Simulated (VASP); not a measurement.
# How SCF threshold and smearing change a VASP run on LaSiGeOs2, part 5 of 5

How sensitive are energy, pressure and forces of LaSiGeOs2 to the SCF threshold and smearing? The atoms are off their equilibrium sites, so that forces can be compared too. The series runs use PBEsol, on a cell relaxed with PBE. The cell is invented: it takes the structure of a Materials Project entry for CeSiGePd2 (space group 107 there), with some of its atoms replaced by other elements, volume scaled by an estimate. It may not be a known or stable phase.

VASP 6.6.1, plane waves and PAW; the level of theory is named at each step.

Still holding for the runs below: This run has no spin polarisation. Its electron count is odd, so without a moment it is a metal by construction. The k-mesh is coarse for a metal.

So far. Step 20 (Smearing: ISMEAR = 1, SIGMA = 0.5): Against the run before the energy at zero width moves by +0.54 meV an atom and the pressure by +0.02 GPa, after 17 cycles in 1.7 min. The entropy term T·S comes to 1.44 meV an atom in size.

### 21. Smearing: ISMEAR = -5

Level of this step: PBEsol; plane waves and PAW (Os, La, Ge_d, Si); invented cell (VASP).

File INCAR:

```
SYSTEM = LaSiGeOs2
PREC = Accurate
ENCUT = 410
EDIFF = 1E-06
NELM = 100
ISMEAR = -5
SIGMA = 0.05
LREAL = .FALSE.
ALGO = Normal
GGA = PS
NBANDS = 28
LORBIT = 11
LWAVE = .FALSE.
LCHARG = .FALSE.
KPAR = 2
ISIF = 2
```

File POSCAR:

```
LaSiGeOs2
1.0
   -2.1344251828      2.1344251828      5.0878916464
    2.1344251828     -2.1344251828      5.0878916464
    2.1344251828      2.1344251828     -5.0878916464
Os La Ge Si
2 1 1 1
Direct
    0.7549910000      0.2515410000      0.4941250000
    0.2533760000      0.7544280000      0.5054830000
    0.0018320000      0.0089160000      0.0106990000
    0.6221120000      0.6268020000     -0.0019510000
    0.3476860000      0.3596940000     -0.0099280000
```

File KPOINTS:

```
Automatic mesh
0
Gamma
6 6 7
0 0 0
```

PAW data sets: Os, La, Ge_d and Si (PBE family, release 64).

Run with:

```sh
> mpirun -np 2 vasp_std
```

Output:

```text
[... set-up lines as in an earlier step ...]
 entering main loop
       N       E                     dE             d eps       ncg     rms          rms(c)
DAV:   1     0.364700094202E+03    0.36470E+03   -0.16253E+04  7892   0.250E+03
DAV:   2     0.415440786626E+02   -0.32316E+03   -0.30593E+03  8064   0.543E+02
DAV:   3    -0.346800515863E+02   -0.76224E+02   -0.72669E+02  9220   0.197E+02
DAV:   4    -0.446163651452E+02   -0.99363E+01   -0.95384E+01 13016   0.666E+01
[...]
DAV:  16    -0.433019934056E+02   -0.32312E-05   -0.11075E-05 10000   0.151E-02    0.335E-03
DAV:  17    -0.433019955346E+02   -0.21289E-05   -0.39389E-06  9856   0.970E-03    0.142E-03
DAV:  18    -0.433019962882E+02   -0.75366E-06   -0.56309E-07  5504   0.584E-03
   1 F= -.43301996E+02 E0= -.43301996E+02  d E =0.000000E+00
 -----------------------------------------------------------------------------
|                                                                             |
|           W    W    AA    RRRRR   N    N  II  N    N   GGGG   !!!           |
|           W    W   A  A   R    R  NN   N  II  NN   N  G    G  !!!           |
|           W    W  A    A  R    R  N N  N  II  N N  N  G       !!!           |
|           W WW W  AAAAAA  RRRRR   N  N N  II  N  N N  G  GGG   !            |
|           WW  WW  A    A  R   R   N   NN  II  N   NN  G    G                |
|           W    W  A    A  R    R  N    N  II  N    N   GGGG   !!!           |
|                                                                             |
|     Tetrahedron method does not include variations of the Fermi             |
|     occupations, so forces and stress will be inaccurate. We suggest        |
|     using a different smearing scheme ISMEAR = 1 or 2 for metals in         |
|     relaxations.                                                            |
|                                                                             |
 -----------------------------------------------------------------------------
```

Wall time 1.8 min (2 MPI ranks of Intel Xeon 6975P-C (Granite Rapids), shared host); peak memory 0.92 GiB.

From OUTCAR (step 21):

```text
  Total       -3.4737355     -2.3533172     -2.6579131     -0.0089611      0.1970355      0.3550865
  in kB      -60.0271341    -40.6659889    -45.9294915     -0.1548496      3.4048293      6.1359959
  external PRESSURE =     -48.8742048 kB  Pullay stress =       0.0000000 kB

 POSITION                                       TOTAL-FORCE (eV/Angst)
 -----------------------------------------------------------------------------------
     -0.01990      2.12925      2.60707         0.365111     -0.479186     -0.509499
      2.14837      0.00946      2.55575        -0.208322     -0.281394      0.038378
      0.03796      0.00772      0.00025        -0.165111     -0.146267     -0.031492
      2.14027      2.12025      1.27637        -0.146905      0.248553      0.436970
      2.13886      2.08760     -1.43831         0.155227      0.658294      0.065643
 -----------------------------------------------------------------------------------
    total drift:                               -0.000201      0.000301      0.000431

  FREE ENERGIE OF THE ION-ELECTRON SYSTEM (eV)
  ---------------------------------------------------
  free  energy   TOTEN  =       -43.3019962882 eV

  energy  without entropy=      -43.3019962882  energy(sigma->0) =      -43.30199629

[... 2 parts as in an earlier step ...]

[... 1 further part left out ...]
[key lines of the parts left out:]
E-fermi :   8.2694
```

With tetrahedra the forces and stress of a metal are not exact derivatives of the energy.

Against the first of the series the energy at zero width moves by +0.44 meV an atom and the pressure by +0.03 GPa, after 18 cycles in 1.8 min.

### 22. The smearing series as a table

This step: convergence of PBEsol results with the smearing; plane waves and PAW; invented cell (VASP 6.6.1).

Derived from the runs above.

One cell and one 6×6×7 mesh. Free energy against width, by row:

```csv
Gaussian width σ (eV),free energy less that at the narrowest width (meV/atom)
0.01,0
0.05,-0.39
0.1,-1.44
0.2,-5.46
0.5,-34.81
```

Differences are taken from the run with ISMEAR = 0, SIGMA = 0.01. Results of the series, by row:

```csv
setting,status,energy less the reference (meV/atom),pressure (GPa),largest force difference (meV/Å),SCF cycles,wall time (s)
"ISMEAR = 0, SIGMA = 0.01",converged,0,-4.919,0,17,102
"ISMEAR = 0, SIGMA = 0.05",converged,-0.0383,-4.917,10.1,17,110
"ISMEAR = 0, SIGMA = 0.1",converged,-0.1187,-4.914,14.48,17,111
"ISMEAR = 0, SIGMA = 0.2",converged,-0.05356,-4.875,25.29,17,107
"ISMEAR = 0, SIGMA = 0.5",converged,0.1302,-4.577,131,17,107
"ISMEAR = 1, SIGMA = 0.01",converged,-6.78e-4,-4.921,3.797,17,103
"ISMEAR = 1, SIGMA = 0.05",converged,-0.01444,-4.917,6.454,17,105
"ISMEAR = 1, SIGMA = 0.1",converged,-0.06128,-4.922,11.65,17,106
"ISMEAR = 1, SIGMA = 0.2",converged,-0.2015,-4.938,11.28,17,104
"ISMEAR = 1, SIGMA = 0.5",converged,0.3413,-4.922,14.17,17,104
ISMEAR = -5,converged,0.4418,-4.887,46.35,18,110
```

### 23. Summary of results

| Property | Result |
| --- | --- |
| SCF threshold from which the energy stays within 10 meV/atom of the reference | EDIFF = 0.01 |
| SCF threshold from which the energy stays within 1 meV/atom of the reference | EDIFF = 0.01 |
| SCF threshold from which the pressure stays within 0.2 GPa of the reference | EDIFF = 0.001 |
| spread of the pressure over the SCF threshold | 0.791 GPa |
| spread of the energy over the SCF threshold | 0.107 meV/atom |
| spread of the pressure over the smearing | 0.361 GPa |
| spread of the energy over the smearing | 0.643 meV/atom |

From EDIFF = 0.01 on, the energy stays within 1 meV an atom of the reference, at 50 % of its time. The pressure holds within 0.2 GPa from EDIFF = 0.001 on. The loosest stop saves 9 of 19 cycles and costs +0.1 meV an atom, +0.73 GPa, 14.8 meV/Å in forces. The usual rule keeps the entropy term T·S under 1 meV an atom, which holds up to a width of 0.05 eV for Gaussian and 0.2 eV for first-order Methfessel-Paxton. That rule is made for Methfessel-Paxton; with the other schemes the zero-width estimate is the energy to use. Farthest in energy from the narrowest smearing lies ISMEAR = -5 (+0.4 meV an atom, +0.03 GPa, 46.3 meV/Å in forces). On a fixed mesh a narrow width is not the exact answer for a metal: it samples the Fermi surface more noisily.

[Lines on the potential files, build, host, timing and source positions are cut from VASP's logs without a mark.]

[Logs are printed without paths, hosts, clocks, repeated set-up lines and the standing remarks that a program may print on its own settings, such as how far it seeks lower states.]

[Hosts, paths, dates, database ids (printed as entryN), source tags and the programs' standing remarks are cut or masked in the printed files.]

[A measured line is paired with the nearest computed mode of its activity, which favours agreement.]

[In band tables of VASP the shares of atoms and orbitals are scaled to a sum of 1 inside the atoms' spheres.]
